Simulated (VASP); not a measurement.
# HgPbSe2: structure and properties in VASP

Aim: relax HgPbSe2, then compute properties on the relaxed cell. The steps: rough relaxation of the start cell, relaxing cell and atoms (MS2), single point with fields (MS2), bands along the symmetry lines (MS2), density of states (MS2), volume scan with MS2, fit for MS2, bands along the symmetry lines (r2SCAN), bands along the symmetry lines (MS2), changed input and total and projected DOS (MS2), changed input. The cell is invented: it takes the structure of a Materials Project entry for CdHgSe2 (space group 115 there), with some of its atoms replaced by other elements, volume scaled by an estimate. It may not be a known or stable phase.

Method: MS2; plane waves and PAW (Pb_d, Hg, Se), in the first sound run; inputs show where later runs differ, in VASP 6.6.1.

Most raw output is cut from this account.

## 1. Set-up

Before any relaxation, the start is as follows. Symmetry: P-4m2, No. 115, tetragonal system. Conventional cell: a = 4.485 Å, b = 4.485 Å, c = 6.330 Å, α = 90.00°, β = 90.00°, γ = 90.00°. Nearest to Pb lie 4 Se at 2.73 Å. Nearest to Hg lie 4 Se at 2.76 Å. Nearest to Se lie 2 Pb at 2.73 Å and 2 Hg at 2.76 Å. It derives from CdHgSe2. it takes the structure of a Materials Project entry for CdHgSe2 (space group 115 there), with some of its atoms replaced by other elements, volume scaled by an estimate. Farther neighbours and most contacts between anions are not listed.

## 2. Rough relaxation of the start cell

The start is only an estimate, so a cheap relaxation brings it near a minimum before any careful run.

INCAR reads:

```
SYSTEM = HgPbSe2
PREC = Normal
ENCUT = 400
EDIFF = 1E-05
NELM = 60
ISMEAR = 0
SIGMA = 0.05
LREAL = .FALSE.
ALGO = Normal
METAGGA = MS2
LASPH = .TRUE.
NBANDS = 25
LORBIT = 11
LWAVE = .FALSE.
LCHARG = .FALSE.
KPAR = 2
IBRION = 2
NSW = 40
ISIF = 3
EDIFFG = -0.04
```

POSCAR reads:

```
HgPbSe2
1.0
    4.4850830000      0.0000000000      0.0000000000
    0.0000000000      4.4850830000      0.0000000000
    0.0000000000      0.0000000000      6.3298080000
Pb Hg Se
1 1 2
Direct
    0.5000000000      0.5000000000      0.5000000000
    0.0000000000      0.0000000000      0.0000000000
    0.5000000000      0.0000000000      0.2530086400
    0.0000000000      0.5000000000      0.7469913600
```

KPOINTS reads:

```
Automatic mesh
0
Gamma
4 4 3
0 0 0
```

The projector-augmented-wave data sets are Pb_d, Hg and Se (PBE family, release 64).

Command:

```
$ mpirun -np 2 vasp_std
```

Wall time 77 s (2 MPI ranks of AMD EPYC 9R45, shared host); peak memory 0.29 GiB.

The gap is read on the k-mesh alone, so it is an upper bound where the band edges lie off the mesh. This relaxation is a rough one on cheap settings, only to bring the start near its minimum. The PAW data sets were made with PBE, which is usual practice but a small mismatch for other functionals. The run keeps the 8 symmetry operations of its start, so it cannot find a distortion of lower symmetry.

The steps of the relaxation:

```csv
step,energy less that of the first step (eV),largest force (eV/Å),pressure (GPa),volume (Å³)
1,0.0000,1.5803,4.46,127.33
2,-0.3224,0.9038,-1.42,144.37
3,-0.3227,0.9346,-1.30,143.63
4,-0.4336,0.6378,-1.00,141.35
5,-0.5172,0.1761,0.17,136.23
6,-0.5218,0.0083,-0.14,137.27
7,-0.5219,0.0117,-0.15,137.14
8,-0.5218,0.0346,-0.12,137.01
```

```csv
"conventional cell, symmetrised",before,after,change
a (Å),4.485,4.596,+2.5 %
b (Å),4.485,4.596,+2.5 %
c (Å),6.330,6.486,+2.5 %
volume (Å³/atom),31.83,34.25,+7.6 %
```

The atoms that moved most (Å, as changes of fractional coordinates times the final cell):

```csv
atom,dx,dy,dz,length
Se3,0.000,0.000,-0.249,0.249
Se4,0.000,0.000,0.249,0.249
```

The relaxed structure:

```xyz
4
Lattice="4.5962 0.0000 0.0000 0.0000 4.5962 0.0000 0.0000 0.0000 6.4860" Properties=species:S:1:pos:R:3 pbc="T T T"
Pb    2.2981    2.2981    3.2430
Hg    0.0000    0.0000    0.0000
Se    2.2981    0.0000    1.3922
Se    0.0000    2.2981    5.0938
```

A gap read on the k-mesh alone can miss the band edges.

This step gave:

```yaml
electrons: 38
bands: 25
irreducible_k_points: 12
symmetry_operations: 8
free_energy_toten: 25.77 eV
fermi_energy: 2.03 eV
pressure: -0.1198 GPa
metallic: no
valence_top_at_k: 0.5, 0.5, 0.3333
conduction_bottom_at_k: 0.5, 0, 0.3333
least_direct_gap_at_k: 0, 0, 0.3333
scf_cycles_over_all_ionic_steps: 60
gap_on_the_k_mesh: 0.8601 eV
least_direct_gap_on_the_k_mesh: 1.344 eV
```

It ends with a largest force of 0.035 eV/Å and a pressure of -0.12 GPa.

## 3. Relaxing cell and atoms (MS2)

Properties are meant for the cell that this level of theory prefers, so cell and atoms are relaxed first (ISIF = 3) until forces and stress are small; EDIFFG sets the threshold.

INCAR reads:

```
SYSTEM = HgPbSe2
PREC = Accurate
ENCUT = 400
EDIFF = 1E-06
NELM = 100
ISMEAR = 0
SIGMA = 0.05
LREAL = .FALSE.
ALGO = Normal
METAGGA = MS2
LASPH = .TRUE.
NBANDS = 25
LORBIT = 11
LWAVE = .FALSE.
LCHARG = .FALSE.
KPAR = 2
IBRION = 2
NSW = 60
ISIF = 3
EDIFFG = -0.01
```

POSCAR reads:

```
HgPbSe2
1.0
    4.5961536652      0.0000000000      0.0000000000
    0.0000000000      4.5961536652      0.0000000000
    0.0000000000      0.0000000000      6.4859522064
Pb Hg Se
1 1 2
Direct
    0.5000000000      0.5000000000      0.5000000000
    0.0000000000      0.0000000000      0.0000000000
    0.5000000000      0.0000000000      0.2146467598
    0.0000000000      0.5000000000      0.7853532402
```

KPOINTS reads:

```
Automatic mesh
0
Gamma
5 5 4
0 0 0
```

Command:

```
$ mpirun -np 2 vasp_std
```

It took 4.4 min on 2 MPI ranks; peak memory 0.41 GiB.

Relaxation path:

```csv
step,energy less that of the first step (eV),largest force (eV/Å),pressure (GPa),volume (Å³)
1,0.0000,0.0395,-0.04,137.01
2,-0.0003,0.0294,0.01,136.84
3,-0.0008,0.0014,0.16,136.32
4,-0.0010,0.0057,0.14,136.40
5,-0.0014,0.0186,0.07,136.64
6,-0.0016,0.0446,-0.08,137.11
7,-0.0017,0.0332,-0.02,136.90
8,-0.0017,0.0289,-0.01,136.89
9,-0.0019,0.0131,-0.02,136.87
10,-0.0019,0.0171,-0.02,136.81
11,-0.0020,0.0016,-0.02,136.84
```

```csv
"conventional cell, symmetrised",before,after,change
a (Å),4.596,4.555,-0.9 %
b (Å),4.596,4.555,-0.9 %
c (Å),6.486,6.595,+1.7 %
volume (Å³/atom),34.25,34.21,-0.1 %
```

The atoms that moved most (Å, as changes of fractional coordinates times the final cell):

```csv
atom,dx,dy,dz,length
Se4,0.000,0.000,-0.011,0.011
Se3,0.000,0.000,0.011,0.011
```

The relaxed structure:

```cif
data_structure
_symmetry_space_group_name_H-M 'P 1'
_symmetry_Int_Tables_number 1
_cell_length_a 4.5551
_cell_length_b 4.5551
_cell_length_c 6.5951
_cell_angle_alpha 90.000
_cell_angle_beta 90.000
_cell_angle_gamma 90.000
_cell_volume 136.84
loop_
_atom_site_label
_atom_site_type_symbol
_atom_site_fract_x
_atom_site_fract_y
_atom_site_fract_z
_atom_site_occupancy
Pb1 Pb 0.50000 0.50000 0.50000 1
Hg2 Hg 0.00000 0.00000 0.00000 1
Se3 Se 0.50000 0.00000 0.21631 1
Se4 Se 0.00000 0.50000 0.78369 1
```

Numbers from this step:

```yaml
irreducible_k_points: 18
fermi_energy: 2.165 eV
pressure: -0.01525 GPa
valence_top_at_k: 0, 0, 0.5
conduction_bottom_at_k: 0.4, 0, 0.5
least_direct_gap_at_k: 0, 0, 0.5
scf_cycles_over_all_ionic_steps: 79
gap_on_the_k_mesh: 0.4291 eV
least_direct_gap_on_the_k_mesh: 0.8782 eV
```

It ends with a largest force of 0.002 eV/Å and a pressure of -0.02 GPa.

## 4. Single point with fields (MS2)

The relaxed cell gets a fresh self-consistent run, on a basis set for its own volume, to fix the density and to check the remaining stress.

INCAR, as its differences from that of step 3:

```diff
@@ -14,7 +14,5 @@
 LWAVE = .FALSE.
-LCHARG = .FALSE.
-KPAR = 2
-IBRION = 2
-NSW = 60
-ISIF = 3
-EDIFFG = -0.01
+LCHARG = .TRUE.
+ISIF = 2
+LELF = .TRUE.
+LVHAR = .TRUE.
```

POSCAR reads:

```
HgPbSe2
1.0
    4.5550684959      0.0000000000      0.0000000000
    0.0000000000      4.5550684959      0.0000000000
    0.0000000000      0.0000000000      6.5951362489
Pb Hg Se
1 1 2
Direct
    0.5000000000      0.5000000000      0.5000000000
    0.0000000000      0.0000000000      0.0000000000
    0.5000000000      0.0000000000      0.2163099030
    0.0000000000      0.5000000000      0.7836900970
```

KPOINTS is that of step 3.

Command:

```
$ mpirun -np 2 vasp_std
```

Elapsed: 52 s, on 2 MPI ranks; peak memory 0.33 GiB.

Numbers from this step:

```
SCF cycles                     : 16
bands                          : 26
Fermi energy                   : 2.170 eV
pressure                       : -0.01313 GPa
gap on the k-mesh              : 0.4292 eV
least direct gap on the k-mesh : 0.8783 eV
```

Valence electrons inside each PAW sphere by angular momentum. Sphere charges, by row:

```csv
atom,s (e),p (e),d (e),tot (e)
Pb1,1.574,0.579,9.816,11.97
Hg2,0.693,0.36,9.376,10.43
Se3,1.468,2.341,0.021,3.83
Se4,1.468,2.341,0.021,3.83
```

Valence density in the ac plane at fractional y = 0.000, with atoms of Hg and Se within 0.2 Å of it. It is the smooth field of the valence electrons, not physical close to the nuclei.

Ten steps, logarithmic in the rise over the least value, from '0' (-0.1 e/Å³) to '9' (5.3 e/Å³), each cell a mean:
```
99753333334689
88643222233578
66433222223456
44332222222334
33222222222233
22222222222222
22222222222222
22222222222222
22222222222222
22222222222222
22222333332222
22223344433222
22234455543322
22334566654322
23345654555333
33345640565433
55445655665445
77655566655567
98754455544689
99854333344689
```
Columns run along a (4.6 Å), rows up along c (6.6 Å). Atoms in or near the plane, at fractional coordinates: Hg at (0.00, 0.00), Se at (0.50, 0.22).

ELF in the ac plane at fractional y = 0.000, with atoms of Hg and Se within 0.2 Å of it. It is the smooth field of the valence electrons, not physical close to the nuclei.

Values, 20 rows by 14 columns, each cell a mean:
```
0.01 0.07 0.29 0.35 0.24 0.19 0.23 0.24 0.21 0.20 0.27 0.37 0.20 0.03
0.15 0.25 0.38 0.34 0.23 0.13 0.09 0.08 0.09 0.17 0.27 0.38 0.34 0.20
0.35 0.37 0.35 0.28 0.20 0.08 0.03 0.02 0.05 0.12 0.23 0.32 0.37 0.37
0.27 0.26 0.24 0.19 0.11 0.04 0.01 0.01 0.02 0.06 0.14 0.21 0.25 0.27
0.17 0.16 0.13 0.09 0.05 0.02 0.01 0.01 0.01 0.03 0.06 0.11 0.14 0.16
0.07 0.07 0.05 0.03 0.02 0.01 0.01 0.00 0.01 0.01 0.02 0.04 0.06 0.07
0.03 0.02 0.02 0.01 0.01 0.01 0.01 0.01 0.01 0.01 0.01 0.01 0.02 0.03
0.01 0.01 0.01 0.01 0.01 0.01 0.02 0.02 0.02 0.01 0.01 0.01 0.01 0.01
0.01 0.01 0.01 0.01 0.02 0.03 0.04 0.05 0.04 0.03 0.02 0.01 0.01 0.01
0.01 0.01 0.01 0.04 0.07 0.12 0.15 0.16 0.14 0.10 0.06 0.03 0.01 0.01
0.01 0.01 0.04 0.12 0.22 0.33 0.41 0.42 0.38 0.29 0.18 0.08 0.03 0.01
0.01 0.03 0.10 0.28 0.47 0.63 0.72 0.74 0.69 0.57 0.40 0.20 0.07 0.02
0.02 0.06 0.19 0.45 0.66 0.79 0.84 0.84 0.82 0.75 0.60 0.34 0.13 0.04
0.05 0.10 0.26 0.56 0.75 0.82 0.82 0.82 0.83 0.80 0.70 0.44 0.18 0.07
0.12 0.15 0.29 0.63 0.78 0.79 0.66 0.60 0.72 0.80 0.75 0.49 0.22 0.13
0.23 0.21 0.27 0.60 0.80 0.78 0.56 0.45 0.67 0.81 0.76 0.44 0.23 0.21
0.34 0.30 0.25 0.48 0.78 0.83 0.71 0.65 0.77 0.83 0.70 0.33 0.26 0.32
0.24 0.30 0.30 0.31 0.61 0.82 0.83 0.82 0.84 0.77 0.49 0.27 0.31 0.27
0.04 0.11 0.28 0.28 0.38 0.66 0.78 0.79 0.75 0.56 0.31 0.31 0.21 0.07
0.13 0.03 0.23 0.32 0.26 0.39 0.55 0.59 0.50 0.32 0.26 0.33 0.13 0.01
```
Columns run along a (4.6 Å), rows up along c (6.6 Å). Atoms in or near the plane, at fractional coordinates: Hg at (0.00, 0.00), Se at (0.50, 0.22).

Electrostatic potential energy in the ac plane at fractional y = 0.000, with atoms of Hg and Se within 0.2 Å of it. With pseudopotentials it is smooth inside the atoms' cores, unlike the true potential.

Ten even steps from '0' (-42 eV) to '9' (4 eV), each cell a mean:
```
34579999998653
45689999999765
67899999999876
88999999999998
99999999999999
99999999999999
99999999999999
99999999999999
99999999999999
99999999999999
99999999999999
99999999999999
99999866789999
99998410268999
99996001028999
99985024017999
78886100038887
56788521378865
44678877888754
33579999998643
```
Columns run along a (4.6 Å; values clipped at the 3rd and 97th percentile), rows up along c (6.6 Å). Atoms in or near the plane, at fractional coordinates: Hg at (0.00, 0.00), Se at (0.50, 0.22).

In this run the pressure is -0.01 GPa, small enough to go on.

## 5. Bands along the symmetry lines (MS2)

The mesh alone shows little of the dispersion and can miss band extrema, so KPOINTS_OPT adds a path through the symmetry points after the self-consistent cycle.

INCAR reads:

```
SYSTEM = HgPbSe2
PREC = Accurate
ENCUT = 400
EDIFF = 1E-06
NELM = 100
ISMEAR = 0
SIGMA = 0.05
LREAL = .FALSE.
ALGO = Normal
METAGGA = MS2
LASPH = .TRUE.
NBANDS = 33
LORBIT = 11
LWAVE = .FALSE.
LCHARG = .FALSE.
KPAR = 2
```

POSCAR is that of step 4.

KPOINTS is that of step 4.

KPOINTS_OPT reads:

```
Line mode
16
Line-mode
Reciprocal
  0.00000000   0.00000000   0.00000000 GAMMA
  0.00000000   0.50000000   0.00000000 X

  0.00000000   0.50000000   0.00000000 X
  0.50000000   0.50000000   0.00000000 M

  0.50000000   0.50000000   0.00000000 M
  0.00000000   0.00000000   0.00000000 GAMMA

  0.00000000   0.00000000   0.00000000 GAMMA
  0.00000000   0.00000000   0.50000000 Z

  0.00000000   0.00000000   0.50000000 Z
  0.00000000   0.50000000   0.50000000 R

  0.00000000   0.50000000   0.50000000 R
  0.50000000   0.50000000   0.50000000 A

  0.50000000   0.50000000   0.50000000 A
  0.00000000   0.00000000   0.50000000 Z

  0.00000000   0.50000000   0.00000000 X
  0.00000000   0.50000000   0.50000000 R

  0.50000000   0.50000000   0.00000000 M
  0.50000000   0.50000000   0.50000000 A
```

Command:

```
$ mpirun -np 2 vasp_std
```

Wall time 4.8 min (2 MPI ranks); peak memory 0.44 GiB; 9.5 min of CPU time.

Spin-orbit coupling is off here; with elements this heavy it splits and shifts levels by tenths of an eV or more.

Numbers from this step:

```
bands                             : 33
Fermi energy                      : 2.168 eV
pressure                          : -0.01455 GPa
least gap on mesh and path        : 0.2996 eV
least direct gap on mesh and path : 0.8783 eV
valence top at k                  : 0.06667, 0.06667, 0.5
conduction bottom at k            : 0, 0.5, 0.5
```

The electronic bands at the labelled points (eV, zero at the valence-band top; v1 is the highest filled band, c1 the lowest empty one):

```csv
point,v4,v3,v2,v1,c1,c2,c3,c4
Γ,-2.68,-1.11,-0.88,-0.88,1.28,1.64,2.96,2.96
0.47 of the way,-2.42,-1.63,-1.02,-0.62,1.61,2.22,3.10,3.13
X,-2.57,-1.92,-1.40,-0.31,1.79,2.97,2.97,3.36
0.47 of the way,-2.59,-2.54,-2.11,-0.22,2.09,2.12,2.65,4.03
M,-2.80,-2.80,-2.22,-0.58,1.31,1.31,2.49,5.37
0.47 of the way,-2.97,-2.11,-1.86,-0.20,1.67,2.71,2.87,3.70
Γ,-2.68,-1.11,-0.88,-0.88,1.28,1.64,2.96,2.96
0.47 of the way,-2.54,-1.14,-1.14,-0.63,1.18,1.77,3.24,3.24
Z,-2.27,-1.54,-1.54,0.00,0.87,2.05,3.00,3.62
0.53 of the way,-2.08,-1.99,-1.45,-0.49,0.83,2.82,3.39,3.58
R,-1.92,-1.68,-1.48,-1.37,0.30,3.19,3.56,3.72
0.53 of the way,-2.80,-2.46,-1.86,-0.47,1.76,2.64,3.76,4.58
A,-3.06,-3.06,-2.50,-0.05,2.59,2.59,3.43,4.84
0.47 of the way,-2.81,-1.94,-1.69,-0.40,1.55,2.99,3.35,4.08
Z,-2.27,-1.54,-1.54,0.00,0.87,2.05,3.00,3.62
jump to X,-2.57,-1.92,-1.40,-0.31,1.79,2.97,2.97,3.36
0.47 of the way,-2.14,-1.92,-1.38,-0.78,1.11,3.24,3.28,3.38
R,-1.92,-1.68,-1.48,-1.37,0.30,3.19,3.56,3.72
jump to M,-2.80,-2.80,-2.22,-0.58,1.31,1.31,2.49,5.37
0.47 of the way,-2.92,-2.92,-2.35,-0.35,1.78,1.78,2.86,5.15
A,-3.06,-3.06,-2.50,-0.05,2.59,2.59,3.43,4.84
```

Of the projections kept (Pb, Hg, Se), the largest for each band there; the rest of the weight can lie on other orbitals:

```csv
point,v4,v3,v2,v1,c1,c2,c3,c4
Γ,Se 0.76,Se 0.71,Se 0.77,Se 0.77,Se 0.48,Pb 0.61,Pb 0.72,Pb 0.72
X,Se 0.55,Se 0.77,Se 0.71,Se 0.74,Hg 0.54,Pb 0.66,Se 0.53,Pb 0.76
M,Se 0.73,Se 0.73,Se 0.71,Se 0.67,Pb 0.57,Pb 0.57,Hg 0.55,Pb 0.59
Γ,Se 0.76,Se 0.71,Se 0.77,Se 0.77,Se 0.48,Pb 0.61,Pb 0.72,Pb 0.72
Z,Se 0.82,Se 0.64,Se 0.64,Se 0.73,Se 0.42,Hg 0.38,Hg 0.64,Pb 0.64
R,Se 0.78,Se 0.68,Se 0.67,Se 0.71,Hg 0.53,Pb 0.74,Pb 0.63,Se 0.46
```

The path lowers the gap by 0.13 eV against the mesh alone, so a band edge lies off the mesh.

## 6. Density of states (MS2)

A density of states needs more k-points than a total energy; ISMEAR = -5 takes tetrahedra, and LORBIT projects the states on the PAW spheres. The mesh is finer than in the run before.

INCAR, as its differences from that of step 5:

```diff
@@ -5,3 +5,3 @@
 NELM = 100
-ISMEAR = 0
+ISMEAR = -5
 SIGMA = 0.05
@@ -16 +16,2 @@
 KPAR = 2
+NEDOS = 2001
```

POSCAR is that of step 5.

KPOINTS reads:

```
Automatic mesh
0
Gamma
7 7 5
0 0 0
```

Command:

```
$ mpirun -np 2 vasp_std
```

It took 1.7 min on 2 MPI ranks; peak memory 0.46 GiB; 3.4 min of CPU time.

This step gave:

- irreducible k-points: 30
- free energy (TOTEN): 25.76 eV
- Fermi energy: 1.829 eV
- pressure: -0.02784 GPa
- valence top at k: 0, 0, 0.4
- conduction bottom at k: 0.4286, 0, 0.4
- least direct gap at k: 0, 0, 0.4
- gap on the k-mesh: 0.653 eV
- least direct gap on the k-mesh: 1.085 eV

The density of states has structure finer than the step of the table below, so its rows give means over 0.25 eV, whole bins alone (the curve runs from -5.76 to 6.69 eV). Peaks (eV: height): total -3.068: 7.12, -2.690: 5.95, -2.155: 5.20, -1.290: 4.65, -0.251: 6.39, 3.635: 4.63, 5.980: 5.31; Hg d -5.223: 0.157, -5.050: 0.254, -3.068: 0.241, -2.690: 0.208, -1.290: 0.430, -0.251: 0.206, 5.980: 0.108; Pb s -0.251: 0.722.

States under -5.8 eV and over 6.7 eV are left out, among them most of the Hg d (centred near -6.5 eV) states. The density of states by energy, zero at the valence-band top; means over each step; values in states/eV/cell:

```csv
energy (eV),total,Hg d,Pb s
-5.50,0,0,0
-5.25,0.641,0.0453,4.6e-4
-5.00,2.28,0.151,0.00504
-4.75,1.77,0.124,0.0113
-4.50,1.15,0.0887,0.0131
-4.25,0.881,0.0682,0.0153
-4.00,0.708,0.0505,0.0170
-3.75,0.484,0.0315,0.0159
-3.50,0.291,0.0166,0.0143
-3.25,0.465,0.0113,0.0101
-3.00,4.37,0.122,0.0242
-2.75,3.61,0.121,0.0215
-2.50,4.36,0.164,0.0197
-2.25,4.36,0.197,0.00841
-2.00,4.31,0.227,0.00920
-1.75,3.69,0.250,0.0202
-1.50,3.21,0.256,0.0117
-1.25,2.84,0.258,0.00496
-1.00,1.03,0.0866,0.0179
-0.75,0.663,0.0300,0.0513
-0.50,2.07,0.0825,0.182
-0.25,4.55,0.157,0.495
0.00,0.574,0.0215,0.0628
0.25,0,0,0
0.50,0,0,0
0.75,0.108,7.1e-4,2.0e-4
1.00,0.341,0.00254,0.00121
1.25,1.11,0.0109,0.00987
1.50,1.70,0.0193,0.0221
1.75,2.74,0.0281,0.0254
2.00,2.30,0.0202,0.0117
2.25,1.42,0.0138,0.00342
2.50,2.18,0.0221,0.00519
2.75,2.47,0.0248,0.00620
3.00,3.24,0.0308,0.00601
3.25,3.95,0.0389,0.00477
3.50,4.08,0.0368,0.00397
3.75,2.90,0.0281,0.00284
4.00,1.48,0.0122,0.00266
4.25,1.10,0.00960,0.00241
4.50,1.06,0.0111,0.00253
4.75,1.14,0.0162,0.00277
5.00,1.75,0.0287,0.00472
5.25,1.90,0.0340,0.00496
5.50,2.40,0.0517,0.00511
5.75,2.99,0.0645,0.00535
6.00,3.80,0.0778,0.0133
6.25,3.02,0.0705,0.00824
6.50,2.89,0.0734,0.00695
```

The gap on this mesh is 0.65 eV, over the 0.30 eV of the band run, since this mesh misses a band edge.

## 7. Volume scan with MS2

An equation of state needs energies on both sides of the minimum, all on one mesh and cutoff.

INCAR reads:

```
SYSTEM = HgPbSe2
PREC = Accurate
ENCUT = 400
EDIFF = 1E-06
NELM = 100
ISMEAR = 0
SIGMA = 0.05
LREAL = .FALSE.
ALGO = Normal
METAGGA = MS2
LASPH = .TRUE.
NBANDS = 25
LORBIT = 11
LWAVE = .FALSE.
LCHARG = .FALSE.
KPAR = 2
ISIF = 2
```

POSCAR reads:

```
HgPbSe2
1.0
    4.4620818228      0.0000000000      0.0000000000
    0.0000000000      4.4620818228      0.0000000000
    0.0000000000      0.0000000000      6.4605038545
Pb Hg Se
1 1 2
Direct
    0.5000000000      0.5000000000      0.5000000000
    0.0000000000      0.0000000000      0.0000000000
    0.5000000000      0.0000000000      0.2163099030
    0.0000000000      0.5000000000      0.7836900970
```

KPOINTS reads:

```
Automatic mesh
0
Gamma
5 5 4
0 0 0
```

Command:

```
$ mpirun -np 2 vasp_std
```

The job ended after 47 s (2 MPI ranks; peak memory 0.38 GiB).

The scan keeps the cell's shape and the fractional positions fixed.

This step gave:

```yaml
bands: 25
irreducible_k_points: 18
free_energy_toten: 25.84 eV
fermi_energy: 2.741 eV
pressure: 2.870 GPa
valence_top_at_k: 0, 0, 0.5
conduction_bottom_at_k: 0.4, 0, 0.5
least_direct_gap_at_k: 0, 0, 0.5
gap_on_the_k_mesh: 0.3604 eV
least_direct_gap_on_the_k_mesh: 0.8778 eV
```

The pressure here is 2.87 GPa.

## 8. Volume scan with MS2 (run 2)

INCAR is that of step 7.

POSCAR reads:

```
HgPbSe2
1.0
    4.4935059696      0.0000000000      0.0000000000
    0.0000000000      4.4935059696      0.0000000000
    0.0000000000      0.0000000000      6.5060018596
Pb Hg Se
1 1 2
Direct
    0.5000000000      0.5000000000      0.5000000000
    0.0000000000      0.0000000000      0.0000000000
    0.5000000000      0.0000000000      0.2163099030
    0.0000000000      0.5000000000      0.7836900970
```

KPOINTS is that of step 7.

Command:

```
$ mpirun -np 2 vasp_std
```

Run time: 47 s. Hardware: 2 MPI ranks; peak memory 0.37 GiB.

This step gave:

```
free energy (TOTEN)            : 25.80 eV
Fermi energy                   : 2.541 eV
pressure                       : 1.799 GPa
gap on the k-mesh              : 0.3852 eV
least direct gap on the k-mesh : 0.8810 eV
```

The pressure falls from 2.87 to 1.80 GPa.

The run ends at a pressure of 1.80 GPa, with forces up to 0.011 eV/Å.

## 9. Volume scan with MS2 (run 3)

INCAR is that of step 8.

POSCAR reads:

```
HgPbSe2
1.0
    4.5244966452      0.0000000000      0.0000000000
    0.0000000000      4.5244966452      0.0000000000
    0.0000000000      0.0000000000      6.5508722558
Pb Hg Se
1 1 2
Direct
    0.5000000000      0.5000000000      0.5000000000
    0.0000000000      0.0000000000      0.0000000000
    0.5000000000      0.0000000000      0.2163099030
    0.0000000000      0.5000000000      0.7836900970
```

KPOINTS is that of step 8.

Command:

```
$ mpirun -np 2 vasp_std
```

The job ended after 50 s (2 MPI ranks; peak memory 0.39 GiB; 98 s of CPU time).

The pressure falls from 1.80 to 0.84 GPa.

The run ends at a pressure of 0.84 GPa, with forces up to 0.0046 eV/Å.

[end of part 1 of 2]

[Lines on the potential files, build, host, timing and source positions are cut from VASP's logs without a mark.]

[Logs are printed without paths, hosts, clocks, repeated set-up lines and the standing remarks that a program may print on its own settings, such as how far it seeks lower states.]

[Hosts, paths, dates, database ids (printed as entryN), source tags and the programs' standing remarks are cut or masked in the printed files.]

[A measured line is paired with the nearest computed mode of its activity, which favours agreement.]

[In band tables of VASP the shares of atoms and orbitals are scaled to a sum of 1 inside the atoms' spheres.]
